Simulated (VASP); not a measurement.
# TiRe (Pm-3m) in VASP: notebook

Runs on TiRe. Level: r2SCAN. Tasks: relaxation of cell and atoms.

Program: VASP 6.6.1. These are calculated values, not measurements. Logs are shortened: lines on timing, memory, paths and dates and some standing lists are left out, and cuts for length are marked.

**1. The cell of the first run**

It takes space group Pm-3m (No. 221, cubic). Conventional cell: a = 3.118 Å, b = 3.118 Å, c = 3.118 Å, α = 90.00°, β = 90.00°, γ = 90.00°. Ti (site symmetry m-3m) has 8 Re at 2.70 Å and 6 Ti at 3.12 Å within 3.6 Å. Re (site symmetry m-3m) has 8 Ti at 2.70 Å and 6 Re at 3.12 Å within 3.6 Å.

**2. Relaxation of cell and atoms, r2SCAN, target pressure 20 GPa, at which the enthalpy is minimised**

POSCAR reads:

```
TiRe
1.0
    3.1180000000      0.0000000000      0.0000000000
    0.0000000000      3.1180000000      0.0000000000
    0.0000000000      0.0000000000      3.1180000000
Ti Re
1 1
Direct
    0.5000000000      0.5000000000      0.5000000000
    0.0000000000      0.0000000000      0.0000000000
```

INCAR.step1 reads:

```
ALGO     = Normal         # electronic algorithm
EDIFF    = 1E-4           # SCF threshold, eV
ENCUT    = 600            # plane-wave cutoff, eV
GGA      = PE             # functional
ISMEAR   = -1             # smearing method
LASPH    = True           # aspherical terms in the spheres
LCHARG   = False          # write CHGCAR
LREAL    = False          # projectors in reciprocal space
LWAVE    = True           # write WAVECAR
NELM     = 80             # most SCF steps
PREC     = Accurate       # precision mode
SIGMA    = 0.15           # smearing width, eV
```

INCAR.step2 reads:

```
ALGO     = Normal         # electronic algorithm
EDIFF    = 1E-6           # SCF threshold, eV
EDIFFG   = -0.01          # ionic threshold
ENCUT    = 600            # plane-wave cutoff, eV
IBRION   = 2              # ionic algorithm
ISIF     = 3              # what is computed and relaxed
ISMEAR   = -1             # smearing method
ISTART   = 1            
LASPH    = True           # aspherical terms in the spheres
LCHARG   = False          # write CHGCAR
LMIXTAU  = True         
LREAL    = False          # projectors in reciprocal space
LWAVE    = False          # write WAVECAR
METAGGA  = R2SCAN         # meta-GGA
NELM     = 80             # most SCF steps
NSW      = 80             # ionic steps
PREC     = Accurate       # precision mode
PSTRESS  = 200.0        
SIGMA    = 0.15           # smearing width, eV
```

KPOINTS reads:

```
k-points
0
Gamma
  9 9 9
```

Potentials or basis: VASP PAW PBE potentials, release 64 (Ti_sv, Re).

Started as:

```console
> cat potpaw_PBE.64/Ti_sv/POTCAR potpaw_PBE.64/Re/POTCAR > POTCAR
> cp INCAR.step1 INCAR
> mpirun -np 1 vasp_std > vasp.out
> cp INCAR.step2 INCAR
> mpirun -np 1 vasp_std > vasp.out
```

OUTCAR:

```text
EDIFF = 1E-6
   EDIFFG = -0.01
   ENCUT = 600
   IBRION = 2
   ISIF = 3
   ISMEAR = -1
   ISTART = 1
   LASPH = True
   LREAL = False
   METAGGA = R2SCAN
   NELM = 80
   NSW = 80
   PREC = Accurate
   PSTRESS = 200.0

 ion  position               nearest neighbor table
   1  0.500  0.500  0.500-   2 2.70   2 2.70   2 2.70   2 2.70   2 2.70   2 2.70   2 2.70   2 2.70

   2  0.000  0.000  0.000-   1 2.70   1 2.70   1 2.70   1 2.70   1 2.70   1 2.70   1 2.70   1 2.70

  LATTYP: Found a simple cubic cell.
 ALAT       =     3.1180000000

  Lattice vectors:

 A1 = (   3.1180000000,   0.0000000000,   0.0000000000)
 A2 = (   0.0000000000,   3.1180000000,   0.0000000000)
 A3 = (   0.0000000000,   0.0000000000,   3.1180000000)

Analysis of symmetry for initial positions (statically):
=====================================================================
 Subroutine PRICEL returns:
 Original cell was already a primitive cell.

 Routine SETGRP: Setting up the symmetry group for a
 simple cubic supercell.

 Subroutine GETGRP returns: Found 48 space group operations
 (whereof 48 operations were pure point group operations)
 out of a pool of 48 trial point group operations.

The static configuration has the point symmetry O_h .

Analysis of symmetry for dynamics (positions and initial velocities):
=====================================================================
 Subroutine PRICEL returns:
 Original cell was already a primitive cell.

 Routine SETGRP: Setting up the symmetry group for a
 simple cubic supercell.

 Subroutine GETGRP returns: Found 48 space group operations
 (whereof 48 operations were pure point group operations)
 out of a pool of 48 trial point group operations.

The dynamic configuration has the point symmetry O_h .

 Subroutine INISYM returns: Found 48 space group operations
 (whereof 48 operations are pure point group operations),
 and found     1 'primitive' translations

----------------------------------------------------------------------------------------

                                     Primitive cell

  volume of cell :      30.3130

  direct lattice vectors                    reciprocal lattice vectors
     3.118000000  0.000000000  0.000000000     0.320718409  0.000000000  0.000000000
     0.000000000  3.118000000  0.000000000     0.000000000  0.320718409  0.000000000
     0.000000000  0.000000000  3.118000000     0.000000000  0.000000000  0.320718409

  length of vectors
     3.118000000  3.118000000  3.118000000     0.320718409  0.320718409  0.320718409

  position of ions in fractional coordinates (direct lattice)
     0.500000000  0.500000000  0.500000000
     0.000000000  0.000000000  0.000000000

  ion indices of the primitive-cell ions
   primitive index   ion index
                 1           1
                 2           2

----------------------------------------------------------------------------------------

 KPOINTS: k-points

Automatic generation of k-mesh.
 Grid dimensions read from file:
 generate k-points for:    9    9    9

 Generating k-lattice:

  Cartesian coordinates                     Fractional coordinates (reciprocal lattice)
     0.035635379  0.000000000  0.000000000     0.111111111  0.000000000  0.000000000
     0.000000000  0.035635379  0.000000000     0.000000000  0.111111111  0.000000000
     0.000000000  0.000000000  0.035635379     0.000000000  0.000000000  0.111111111

  Length of vectors
     0.035635379  0.035635379  0.035635379

  Shift w.r.t. Gamma in fractional coordinates (k-lattice)
     0.000000000  0.000000000  0.000000000

 Subroutine IBZKPT returns following result:
 ===========================================

 Found     35 irreducible k-points:

 Following reciprocal coordinates:
            Coordinates               Weight
  0.000000  0.000000  0.000000      1.000000
  0.111111  0.000000  0.000000      6.000000
  0.222222  0.000000  0.000000      6.000000
  0.333333  0.000000  0.000000      6.000000
  0.444444  0.000000  0.000000      6.000000
  0.111111  0.111111  0.000000     12.000000
[... 16 lines left out ...]
  0.333333  0.333333  0.111111     24.000000
  0.444444  0.333333  0.111111     48.000000
 [... further k-points ...]
   k-points           NKPTS =     35   k-points in BZ     NKDIM =     35   number of bands    NBANDS=     13
   number of dos      NEDOS =    301   number of ions     NIONS =      2
   total plane-waves  NPLWV =  21952
   dimension x,y,z NGX =    28 NGY =   28 NGZ =   28
   dimension x,y,z NGXF=    56 NGYF=   56 NGZF=   56
   ions per type =               1   1
   NGX,Y,Z   is equivalent  to a cutoff of  14.93, 14.93, 14.93 a.u.
   NGXF,Y,Z  is equivalent  to a cutoff of  29.86, 29.86, 29.86 a.u.
 SYSTEM =  unknown system
   PREC   = accura    normal or accurate (medium, high low for compatibility)
   ISTART =      1    job   : 0-new  1-cont  2-samecut
   ICHARG =      0    charge: 1-file 2-atom 10-const
   ISPIN  =      1    spin polarized calculation?
   LNONCOLLINEAR =      F non collinear calculations
   LSORBIT =      F    spin-orbit coupling
   LASPH  =      T    aspherical Exc in radial PAW
   ENCUT  =  600.0 eV  44.10 Ry    6.64 a.u.   6.23  6.23  6.23*2*pi/ulx,y,z
   NELM   =     80;   NELMIN=  2; NELMDL=  0     # of ELM steps
   EDIFF  = 0.1E-05   stopping-criterion for ELM
   LREAL  =      F    real-space projection
   EDIFFG = -.1E-01   stopping-criterion for IOM
   NSW    =     80    number of steps for IOM
   IBRION =      2    ionic relax: 0-MD 1-quasi-New 2-CG
   NFREE  =      1    steps in history (QN), initial steepest desc. (CG)
   ISIF   =      3    stress and relaxation
   ISYM   =      2    0-nonsym 1-usesym 2-fastsym
   POTIM  = 0.5000    time-step for ionic-motion
   TEBEG  =    0.0;   TEEND  =   0.0 temperature during run
   PSTRESS=  200.0 pullay stress
   NELECT =      19.0000    total number of electrons
   NUPDOWN=      -1.0000    fix difference up-down
   EMIN   =  10.00;   EMAX   =-10.00  energy-range for DOS
   EFERMI =   0.00;   METHOD = LEGACY
   ISMEAR =    -1;   SIGMA  =   0.15  broadening in eV -4-tet -1-fermi 0-gaus
   EFERMI_NEDOS =   21; number of points for ismear=-14 and -15
   IALGO  =     38    algorithm
   IMIX   =      4    mixing-type and parameters
     AMIX     =   0.40;   BMIX     =  1.00
     AMIX_MAG =   1.60;   BMIX_MAG =  1.00
  volume/ion in A,a.u.               =      15.16       102.28
  Fermi-wavevector in a.u.,A,eV,Ry     =   1.401038  2.647578 26.706978  1.962908
  Thomas-Fermi vector in A             =   2.523939
   LORBIT       =      0    0 simple, 1 ext, 2 COOP (PROOUT), +10 PAW based schemes
   METAGGA = R2SCAN    functional components
   LHFCALC =     F    Hartree Fock is set to
   AEXX    =    0.0000 exact exchange contribution
   IVDW    =     0    specifies the selected vdW correction
   LEPSILON=     F    determine dielectric tensor
   LRPA    =     F    only Hartree local field effects (RPA)
 conjugate gradient relaxation of ions
 non-spin polarized calculation
  energy-cutoff  :      600.00
  volume of cell :       30.31
 maximum number of plane-waves:      1028
 NGX is ok and might be reduce to    28
   NGX = 13   NGY = 13   NGZ = 13

--------------------------------------- Ionic step        1  -------------------------------------------

 number of electron      18.9999999 magnetization

 Free energy of the ion-electron system (eV)
  ---------------------------------------------------
  ext. energy  EPLUGINS =         0.00000000
  ---------------------------------------------------
  free energy    TOTEN  =       -66.35875015 eV

  energy without entropy =      -66.24014623  energy(sigma->0) =      -66.29944819

------------------------ aborting loop because EDIFF is reached ----------------------------------------

  FORCE on cell =-STRESS in cart. coord.  units (eV):
  Direction    XX          YY          ZZ          XY          YZ          ZX
  --------------------------------------------------------------------------------------
  -------------------------------------------------------------------------------------
  Total       -0.4303452     -0.4303452     -0.4303452      0.0000000     -0.0000000      0.0000000
  in kB      -22.7456952    -22.7456952    -22.7456952      0.0000000     -0.0000000      0.0000000
  external PRESSURE =    -222.7456952 kB  Pullay stress =     200.0000000 kB
[... 23 lines left out ...]
  enthalpy is  TOTEN    =       -62.5747796145 eV   P V=        3.7839705336

--------------------------------------- Ionic step        2  -------------------------------------------

 number of electron      18.9999999 magnetization

 E-fermi :  12.4401     XC(G=0): -15.9934

 val. band max:       12.2493450736   @ k =   0.3333   0.1111   0.1111
 cond. band min:      12.4586793921   @ k =   0.4444   0.1111   0.0000
 fundamental gap:      0.2093343184
 Fermi energy:        12.4400719533

 k-point     1 :       0.0000    0.0000    0.0000
  band No.  band energies     occupation
      1     -45.4269      2.00000
      2     -20.4759      2.00000
      3     -20.4759      2.00000
      4     -20.4759      2.00000
      5       3.2337      2.00000
      6       5.3097      2.00000
      7       5.3097      2.00000
      8      11.9683      1.91745
      9      11.9683      1.91745
     10      11.9683      1.91745
     11      16.4068      0.00000
     12      16.4068      0.00000
     13      19.4873      0.00000
[... 353 lines left out ...]
 k-point    24 :       0.4444    0.3333    0.1111
  band No.  band energies     occupation
      1     -45.2768      2.00000
      2     -21.0291      2.00000
      3     -20.8758      2.00000
      4     -20.5145      2.00000
      5       6.4711      2.00000
      6       6.8650      2.00000
      7       9.1849      2.00000
      8       9.4752      2.00000
      9      11.8700      1.95626
     10      13.1701      0.01528
     11      15.5879      0.00000
     12      16.2094      0.00000
     13      17.5239      0.00000

 [... further k-points ...]

------------------------ aborting loop because EDIFF is reached ----------------------------------------

  FORCE on cell =-STRESS in cart. coord.  units (eV):
  Direction    XX          YY          ZZ          XY          YZ          ZX
  --------------------------------------------------------------------------------------
  -------------------------------------------------------------------------------------
  Total       19.4077994     19.4077994     19.4077994     -0.0000000     -0.0000000     -0.0000000
  in kB     1414.9103291   1414.9103291   1414.9103291     -0.0000000     -0.0000000     -0.0000000
  external PRESSURE =    1214.9103291 kB  Pullay stress =     200.0000000 kB
[... 175 lines left out ...]
  enthalpy is  TOTEN    =       -62.7504809231 eV   P V=        3.4966230085

--------------------------------------- Ionic step        7  -------------------------------------------

 number of electron      19.0000004 magnetization

 Free energy of the ion-electron system (eV)
  ---------------------------------------------------
  ext. energy  EPLUGINS =         0.00000000
  ---------------------------------------------------
  free energy    TOTEN  =       -66.23837019 eV

  energy without entropy =      -66.13725842  energy(sigma->0) =      -66.18781431

 E-fermi :   9.0575     XC(G=0): -14.4721

 val. band max:        8.9671746151   @ k =   0.0000   0.0000   0.0000
 cond. band min:       9.0580530061   @ k =   0.4444   0.0000   0.0000
 fundamental gap:      0.0908783910
 Fermi energy:         9.0574796547

 k-point     1 :       0.0000    0.0000    0.0000
  band No.  band energies     occupation
      1     -49.1764      2.00000
      2     -24.3022      2.00000
      3     -24.3022      2.00000
      4     -24.3022      2.00000
      5       0.6649      2.00000
      6       4.1708      2.00000
      7       4.1708      2.00000
      8       8.9672      1.29225
      9       8.9672      1.29225
     10       8.9672      1.29224
     11      12.4787      0.00000
     12      12.4787      0.00000
     13      14.4824      0.00000
[... 353 lines left out ...]
 k-point    24 :       0.4444    0.3333    0.1111
  band No.  band energies     occupation
      1     -49.1229      2.00000
      2     -24.5490      2.00000
      3     -24.4804      2.00000
      4     -24.3075      2.00000
      5       4.3973      2.00000
      6       4.8156      2.00000
      7       6.8802      2.00000
      8       7.1065      2.00000
      9       8.3591      1.98117
     10       9.2598      0.41222
     11      11.7124      0.00000
     12      12.2535      0.00000
     13      13.0428      0.00000

 [... further k-points ...]

------------------------ aborting loop because EDIFF is reached ----------------------------------------

  FORCE on cell =-STRESS in cart. coord.  units (eV):
  Direction    XX          YY          ZZ          XY          YZ          ZX
  --------------------------------------------------------------------------------------
  -------------------------------------------------------------------------------------
  Total        3.4800722      3.4800722      3.4800722     -0.0000000      0.0000000      0.0000000
  in kB      199.5612686    199.5612686    199.5612686     -0.0000000      0.0000000      0.0000000
  external PRESSURE =      -0.4387314 kB  Pullay stress =     200.0000000 kB
[... 17 lines left out ...]
  FREE ENERGIE OF THE ION-ELECTRON SYSTEM (eV)
  ---------------------------------------------------
  free  energy   TOTEN  =       -66.2383701914 eV

  energy  without entropy=      -66.1372584186  energy(sigma->0) =      -66.18781431

  enthalpy is  TOTEN    =       -62.7506470745 eV   P V=        3.4877231169

 reached required accuracy - stopping structural energy minimisation
```

It took 11 min on 1 thread of Intel Xeon 8481C, shared host; peak memory 0.18 GiB.

Results:

* Free energy: -66.2384 eV
* Relaxed volume: 13.97 Å³/atom
* Relaxed cell: a = 3.034 Å, b = 3.034 Å, c = 3.034 Å, α = 90.00°, β = 90.00°, γ = 90.00°
* Space group after relaxing (to 0.1 Å): Pm-3m (No. 221)
* Energy change on relaxing (the run minimises the enthalpy): +60.2 meV/atom
* Ionic steps: 7
* Pressure after relaxing: 20.0 GPa
* Band gap on the k mesh: zero (an odd number of electrons rules out a gap without spin polarisation)

Step by step:
```tsv
step	energy change (eV)	largest force (eV/Å)	pressure (GPa)	volume (Å³)
1	0.0000	0.0000	-2.27	30.31
2	2.7251	0.0000	141.49	21.98
3	0.0944	0.0000	17.61	28.16
4	0.1133	0.0000	19.24	28.00
5	0.1226	0.0000	20.30	27.92
6	0.1116	0.0000	19.39	28.01
7	0.1204	0.0000	19.96	27.94
```

Final structure:
```
Ti Re
1.0
     3.03441    0.00000    0.00000
     0.00000    3.03441    0.00000
     0.00000    0.00000    3.03441
Ti Re
1 1
Direct
  0.50000 0.50000 0.50000
  0.00000 0.00000 0.00000
```

Caveat: the cell is relaxed towards a set pressure, so the run minimises the enthalpy, not the energy; the PAW data sets were made with another functional, which shifts forces and pressure a little; spin-orbit coupling is left out, which moves the levels of the heavy elements.

(Continued in part 2 of 2.)

The gap in the log of VASP goes by the Fermi energy; the results here count the filled bands.